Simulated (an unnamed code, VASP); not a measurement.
**KCl (Sylvite) in two plane-wave programs**

One calculation is typed for both programs; each brings its own data sets. How far apart do they land? The structure shown is the end of the unnamed-code relaxation below.

Program: the unnamed code. Level of theory: plane waves, with VASP 6.6.1 beside it; HSE06. Results are calculated unless marked as measured.

**1. Starting point**

Symmetry: Fm-3m, No. 225, cubic system. The conventional cell has a = 6.344 Å, b = 6.344 Å, c = 6.344 Å, α = 90.00°, β = 90.00°, γ = 90.00°. Nearest to K lie 6 Cl at 3.17 Å. Nearest to Cl lie 6 K at 3.17 Å. Farther neighbours and most contacts between anions are not listed.

Coordinates:

```cif
data_structure
_symmetry_space_group_name_H-M 'Fm-3m'
_symmetry_Int_Tables_number 225
_cell_length_a 6.3437
_cell_length_b 6.3437
_cell_length_c 6.3437
_cell_angle_alpha 90.000
_cell_angle_beta 90.000
_cell_angle_gamma 90.000
_cell_volume 255.29
loop_
_atom_site_label
_atom_site_type_symbol
_atom_site_symmetry_multiplicity
_atom_site_Wyckoff_symbol
_atom_site_fract_x
_atom_site_fract_y
_atom_site_fract_z
_atom_site_occupancy
K1 K 4 a 0.00000 0.00000 0.00000 1
Cl1 Cl 4 b 0.50000 0.00000 0.00000 1
```

**2. The unnamed code: relaxation, HSE06**

The unnamed code runs on its default PAW (the set named soft_2) files.

This run makes the geometry at which the two programs are then compared.

input.yaml reads:

```yaml
crystal:
  lattice:
    - [0.0, 3.14647, 3.14647]
    - [3.14647, 0.0, 3.14647]
    - [3.14647, 3.14647, 0.0]
  atoms:
    - { symbol: K, position: [0.0, 0.0, 0.0] }
    - { symbol: Cl, position: [0.5, 0.5, 0.5] }
kpoints:
  mp_grid: { grid: [6, 6, 6] }
hamiltonian:
  xc: hse06
scf:
  occupations: { method: gaussian, width: 0.02 }
output:
  forces: true
  stress: true
  eigenvalues: true
relax:
  adjacent_minimum: "off"
  f_tol: 0.005
  max_steps: 15
  cell: { stress_tol: 0.03 }
```

Command:

```sh
> dft run input.yaml --threads 4 --pin off --max-ram 8192MiB --backend cpu --events-out ev --progress --plain --runs-dir out
```

Numbers of over 12 decimals in the logs are rounded to 6 here.

The program printed:

```text
Engine: dft, aarch64-unknown-linux-gnu
Pseudopotentials: kind: paw
Pseudopotential: K, paw, valence charge 9, recommended cutoff 420 eV (normal), K.paw
Pseudopotential: Cl, paw, valence charge 7, recommended cutoff 420 eV (normal), Cl.paw
Functional definition: HSE06
  parameter a = 0.25
  parameter omega = 0.11/bohr
  exchange = pbe_x - a*pbe_x_sr(omega) + a*exact_x_sr(omega)
  correlation = pbe_c
Crystal: 2 atoms, lattice volume = 62.302 Å³
Basis set: ecut = 420 eV, 1243 PW (Γ), exchange–correlation on 60×60×60 points (8 copies of the dense FFT grid, shifted against one another)
Bands: 12, of which v1, the nominal top of the filled ones, is band 8 counted from 1 (7 counted from 0)
Symmetry: 48 space group operations
Space group: Fm-3m (ITA 225), of the structure as read, at distance tolerance 4.0e-5 Å
k-points: 16 of 216
Non-local potential: K, projectors of the file, l = 0: 3, l = 1: 2, l = 2: 2
Non-local potential: Cl, projectors of the file, l = 0: 2, l = 1: 2, l = 2: 2
PAW form: soft (Blöchl's): semilocal exchange-correlation on the pseudo side does not see the compensation charge
PAW frozen core: K, regenerated for the run's functional, and the local potential with it (the file was generated under x = pbe(κ = 0.804, μ = 0.219515), c = pbe(β = 0.066725))
PAW frozen core: Cl, regenerated for the run's functional, and the local potential with it (the file was generated under x = pbe(κ = 0.804, μ = 0.219515), c = pbe(β = 0.066725))
PAW one-centre angular grid: K, 110 points (default); XC on 64 Gauss nodes
PAW one-centre angular grid: Cl, 110 points (default); XC on 64 Gauss nodes
Initial density: superposition of atomic densities (neutral atoms: chi_scale 0, normalization atom), corrected by the library's trained network
Initial wavefunctions: pseudopotential atomic-orbital guess
Functional: x = pbe(κ = 0.804, μ = 0.219515), c = pbe(β = 0.066725), warm-up for x = pbe(κ = 0.804, μ = 0.219515) + 0.25 (exact − pbe) at short range (hse, ω = 0.207870 Å⁻¹), c = pbe(β = 0.066725); HSE06 as pw.x's `hse` composes it (authors' and Libxc's form: `xc: wpbeh`)
SCF iter   1: F=—  HF=-2621.218792 eV  |F-HF|=—  |Δ(HF+E_count)|=         —  Δρ=7.01e-4  dr2=3.76e-4  ethr=1.77e-3  ⟨swp⟩=2.2  Hψ=1476  notcnv=0
preconditioner: auto → none  [insulator: Δε(μ)=5.173 eV  Ē_g=15.288 eV  σ=0.020 eV  W_gap=1.00  n_scr=14 (ndim 8)  ℏωp=17.6 eV  f_vac=0.081  D(μ)=0.00/eV (n_scr^D=0)]
iter 2 solved again at ethr=6.22e-8 eV; its pass at ethr=2.35e-6 eV (dr2=9.95e-6 eV) is discarded
SCF iter   2: F=-2621.218699 eV  HF=-2621.218703 eV  |F-HF|=3.26e-6  |Δ(HF+E_count)|=   8.98e-5  Δρ=1.28e-4  dr2=9.83e-6  ethr=6.22e-8  ⟨swp⟩=3.1  Hψ=950  notcnv=0  defer=7
SCF 1 stopped early in 2 iterations: F = -2621.218699 eV  dr2 = 9.83e-6
  greatest PAW one-centre occupation: 0.987 electrons in one spin orbital (limit 2), on the K atom at site 0 (counted from 0), in its partial waves of l = 0
Initial density: handed on by an earlier stage of this run
Initial wavefunctions: those handed on with the density
Functional: x = pbe(κ = 0.804, μ = 0.219515) + 0.25 (exact − pbe) at short range (hse, ω = 0.207870 Å⁻¹), c = pbe(β = 0.066725); HSE06 as pw.x's `hse` composes it (authors' and Libxc's form: `xc: wpbeh`)
Exchange kernel: α = 0.2500, screened, ω = 0.2079 Å⁻¹, Wigner–Seitz truncation, v(0) = 1046.8787 eV·Å³, q-mesh 6×6×6, nearest image of the exchange supercell L = 26.70 Å, pair-density grid 18×18×18, without the augmentation charges, whose exchange is taken in its separable form by FFT convolution over the k-point mesh (sized by the pseudopotential files, 25×25×25 at the most), smooth part of the exact exchange by density-matrix convolution
Frozen-core exchange: fock
SCF iter   1: F=—  HF=-2622.887966 eV  |F-HF|=—  |Δ(HF+E_count)|=         —  Δρ=2.58e-3  dr2=3.18e-3  ethr=6.15e-7  ⟨swp⟩=11.1  Hψ=1166  notcnv=0
preconditioner: auto → none  [insulator: Δε(μ)=6.505 eV  Ē_g=17.275 eV  σ=0.020 eV  W_gap=1.00  n_scr=14 (ndim 8)  ℏωp=17.6 eV  f_vac=0.081  D(μ)=0.00/eV (n_scr^D=0)]
SCF iter   2: F=—  HF=-2622.887057 eV  |F-HF|=—  |Δ(HF+E_count)|=   9.09e-4  Δρ=1.20e-3  dr2=5.95e-4  ethr=6.15e-7  ⟨swp⟩=3.8  Hψ=599  notcnv=0
SCF iter   3: F=—  HF=-2622.888524 eV  |F-HF|=—  |Δ(HF+E_count)|=   1.47e-3  Δρ=3.61e-4  dr2=1.18e-4  ethr=6.15e-7  ⟨swp⟩=4.5  Hψ=629  notcnv=0
SCF iter   4: F=-2622.888490 eV  HF=-2622.888489 eV  |F-HF|=6.47e-7  |Δ(HF+E_count)|=   3.46e-5  Δρ=4.02e-5  dr2=1.51e-6  ethr=6.15e-7  ⟨swp⟩=3.1  Hψ=372  notcnv=0
SCF 2 stopped early in 4 iterations: F = -2622.888490 eV  dr2 = 1.51e-6
  greatest PAW one-centre occupation: 0.989 electrons in one spin orbital (limit 2), on the K atom at site 0 (counted from 0), in its partial waves of l = 0
hybrid outer 1: dexx = +1.742e-3 eV, tail = 6.50e-6 eV
[...]
Frozen-core exchange: fock
SCF iter   1: F=—  HF=-2622.890616 eV  |F-HF|=—  |Δ(HF+E_count)|=         —  Δρ=3.27e-5  dr2=2.40e-7  ethr=2.72e-7  ⟨swp⟩=4.8  Hψ=562  notcnv=0
preconditioner: auto → none  [insulator: Δε(μ)=6.411 eV  Ē_g=17.217 eV  σ=0.020 eV  W_gap=1.00  n_scr=14 (ndim 8)  ℏωp=17.4 eV  f_vac=0.112  D(μ)=0.00/eV (n_scr^D=0)]
SCF iter   2: F=—  HF=-2622.890616 eV  |F-HF|=—  |Δ(HF+E_count)|=   2.67e-8  Δρ=1.02e-5  dr2=1.98e-8  ethr=1.24e-9  ⟨swp⟩=3.0  Hψ=359  notcnv=0
[...]
Exchange kernel: α = 0.2500, screened, ω = 0.2079 Å⁻¹, Wigner–Seitz truncation, v(0) = 1046.8859 eV·Å³, q-mesh 6×6×6, nearest image of the exchange supercell L = 26.91 Å, pair-density grid 18×18×18, without the augmentation charges, whose exchange is taken in its separable form by FFT convolution over the k-point mesh (sized by the pseudopotential files, 25×25×25 at the most), smooth part of the exact exchange by density-matrix convolution
Frozen-core exchange: fock
iter 1 solved again at ethr=9.13e-12 eV; its pass at ethr=1.00e-1 eV (dr2=1.46e-9 eV) is discarded
SCF iter   1: F=—  HF=-2622.890648 eV  |F-HF|=—  |Δ(HF+E_count)|=         —  Δρ=1.98e-5  dr2=2.60e-8  ethr=9.13e-12  ⟨swp⟩=20.0  Hψ=2120  notcnv=25
preconditioner: auto → none  [insulator: Δε(μ)=6.784 eV  Ē_g=17.658 eV  σ=0.020 eV  W_gap=1.00  n_scr=14 (ndim 8)  ℏωp=17.4 eV  f_vac=0.112  D(μ)=0.00/eV (n_scr^D=0)]
SCF iter   2: F=—  HF=-2622.890649 eV  |F-HF|=—  |Δ(HF+E_count)|=   1.46e-6  Δρ=9.71e-6  dr2=7.67e-9  ethr=9.13e-12  ⟨swp⟩=3.5  Hψ=506  notcnv=0  defer=7
iter 3 solved again at ethr=1.00e-12 eV; its pass at ethr=9.13e-12 eV (dr2=7.85e-11 eV) is discarded
SCF iter   3: F=—  HF=-2622.890650 eV  |F-HF|=—  |Δ(HF+E_count)|=   4.90e-7  Δρ=4.93e-7  dr2=8.07e-11  ethr=1.00e-12  ⟨swp⟩=2.0  Hψ=829  notcnv=0
SCF iter   4: F=-2622.890650 eV  HF=-2622.890650 eV  |F-HF|=8.75e-8  |Δ(HF+E_count)|=   1.16e-9  Δρ=1.20e-7  dr2=5.84e-12  ethr=1.00e-12  ⟨swp⟩=3.0  Hψ=368  notcnv=0
SCF 11 converged in 4 iterations: F = -2622.890650 eV  dr2 = 5.84e-12
hybrid outer 1: dexx = +2.533e-8 eV, tail = 2.53e-8 eV
Exchange kernel: α = 0.2500, screened, ω = 0.2079 Å⁻¹, Wigner–Seitz truncation, v(0) = 1046.8859 eV·Å³, q-mesh 6×6×6, nearest image of the exchange supercell L = 26.91 Å, pair-density grid 18×18×18, without the augmentation charges, whose exchange is taken in its separable form by FFT convolution over the k-point mesh (sized by the pseudopotential files, 25×25×25 at the most), smooth part of the exact exchange by density-matrix convolution
Frozen-core exchange: fock
SCF iter   1: F=—  HF=-2622.890650 eV  |F-HF|=—  |Δ(HF+E_count)|=         —  Δρ=3.71e-7  dr2=1.97e-11  ethr=1.20e-11  ⟨swp⟩=19.2  Hψ=1221  notcnv=11
preconditioner: auto → none  [insulator: Δε(μ)=6.413 eV  Ē_g=17.225 eV  σ=0.020 eV  W_gap=1.00  n_scr=14 (ndim 8)  ℏωp=17.4 eV  f_vac=0.112  D(μ)=0.00/eV (n_scr^D=0)]
SCF iter   2: F=-2622.890650 eV  HF=-2622.890650 eV  |F-HF|=1.26e-10  |Δ(HF+E_count)|=  7.78e-11  Δρ=8.73e-8  dr2=4.14e-13  ethr=1.00e-12  ⟨swp⟩=2.0  Hψ=320  notcnv=0
SCF 12 converged in 2 iterations: F = -2622.890650 eV  dr2 = 4.14e-13
  Residual-converged pass: ⟨swp⟩=4.0  Hψ=497  notcnv=0  max |occ|·‖R‖ = 9.2e-9 eV (tolerance 1.0e-8 eV)  dr2=4.27e-13  dr2_onsite=2.27e-13  max |Δocc| = 0.0e0
hybrid outer 2: dexx = +5.926e-12 eV, tail = 1.51e-12 eV, Δε = 1.31e-5 eV (about 7.23e-7 eV left of the loop's levels)
relax step   4: F+E_penalty+E_count = -2622.89064957 eV  Δ(F+E_penalty+E_count) = -3.342e-5 eV  max|allowed force component| = 1.091e-29 eV/Å  Δτ_max = 0.0000 Å  P = +0.009 GPa  Ω = 63.822 Å³  stress off target by 9.09e-3 GPa  SCF on the basis re-selected at this cell (its energy is not comparable with the rows above)  (6 SCF iters)
basis re-selected at this cell: Δ(F+E_penalty+E_count) = -3.342e-5 eV, ΔP = -0.000 GPa vs the last step (what re-selecting the basis moved, of the pressure what is left beyond the Pulay correction that the steps carried, after the strain that the cell walked since its last selection, with what the two solves' SCF thresholds leave and, on support functions, any second-order correction that the steps lacked; it is no m [...]
hybrid SCF converged: 2 outer / 6 inner (+0 warm-up), last move |dexx| = 5.93e-12 eV, tail = 1.51e-12 eV
Stability not checked: this state was not tested for a lower state beside it, because the functional holds exact exchange (a hybrid, or Hartree-Fock), whose exchange loop this test does not read (fock_operator; see scf.lower_state_search)
Free energy (F): -2622.890650 eV
Frozen-core exchange: fock
Harris-Foulkes:  -2622.890650 eV  (|F-HF|=1.26e-10)
Internal energy: -2622.890650 eV  (E = F + TS)
E sigma→0 (E₀):  -2622.890650 eV
Fermi energy:    2.917358 eV
--- Per-component energies (eV) ---
  E_band       = -160.706959
  E_kinetic    = 415.995278
  E_local      = -845.362907  (includes V_loc(G=0)·N_el)
  E_nonlocal   = 40.894848
  E_hartree    = 284.095050
  E_xc         = -194.643187
  E_vxc        = -228.831402  (∫ρ·V_xc dr)
  E_exx        = -39.461274  (= α·E_x^exact, valence–valence)
  E_paw        = -1451.851133  (= ΣΔE_a)
  E_vpaw       = -32.670417  (= ΣTr[D̂ρ^β])
  E_aug_tail   = 0.000085  (compensation charges beyond the density's cutoff)
  E_ewald      = -832.305132
  E_core_change = -0.252277  (= ΣΔE_core)
  E_smearing   = -0.000000  (= −TS)
  E_closure    = 0.000000  (closes the sum)
  Σ components = -2622.890650   (vs F -2622.890650, Δ=0.00e0)
--- Forces (eV/Å), atoms counted from 1 ---
  atom   1  K     -0.00000000     0.00000000     0.00000000
  atom   2  Cl     0.00000000    -0.00000000     0.00000000
  max |Σ_I F_I| component: 1.60e-29 eV/Å
--- Stress (GPa, compression-positive) ---
        0.009090      -0.000000      -0.000000
       -0.000000       0.009090      -0.000000
       -0.000000      -0.000000       0.009090
  P = ⅓ Tr σ = 0.0091 GPa (0.091 kbar)
--- Band table (eV; the first three rows and the last of 16) ---
  k-point 0: bands = [... 4 lower, -11.6892, -0.2892, -0.2892, -0.2892, 6.1220, 9.6008, 9.6008, 9.6008]
  k-point 1: bands = [... 4 lower, -11.6345, -0.5939, -0.3721, -0.3721, 6.7540, 9.3718, 9.9575, 9.9575]
  k-point 2: bands = [... 4 lower, -11.5302, -1.1134, -0.5308, -0.5308, 7.9948, 9.3743, 10.9298, 10.9298]
  k-point 15: bands = [... 4 lower, -11.6445, -0.8772, -0.7130, -0.6573, 8.3429, 10.0013, 10.1611, 11.4757]
--- Relaxed structure (3 steps of the walk, 3 accepted, 1 SCFs on fresh bases) ---
  F+E_penalty+E_count = -2622.89064957 eV   max|allowed force component| = 1.091e-29 eV/Å   (the final SCF, on the basis selected at the relaxed cell)
  cell:  # Å, volume = 63.8221 Å³
    - [0, 3.171858, 3.171858]
    - [3.171858, 0, 3.171858]
    - [3.171858, 3.171858, 0]
  atoms:
    - { symbol: K, position: [0, 0, 0] }
    - { symbol: Cl, position: [0.500000, 0.500000, 0.500000] }
```

Wall time 34 s (4 threads of Arm Neoverse V1, shared host); peak memory 1.3 GiB.

In the SCF lines HF is the Harris–Foulkes energy and dr2 the Hartree energy of the density residual, in eV; the loop may stop once dr2 is under the threshold and the program's other checks hold. Hψ counts applications of the Hamiltonian.

[end of part 1 of 2]

[Lines on the potential files, build, host, timing and source positions are cut from VASP's logs without a mark.]

[Logs are printed without paths, hosts, clocks, repeated set-up lines and the standing remarks that a program may print on its own settings, such as how far it seeks lower states.]

[Hosts, paths, dates, database ids (printed as entryN), source tags and the programs' standing remarks are cut or masked in the printed files.]

[VASP runs that did not converge can be left out without a line of their own.]
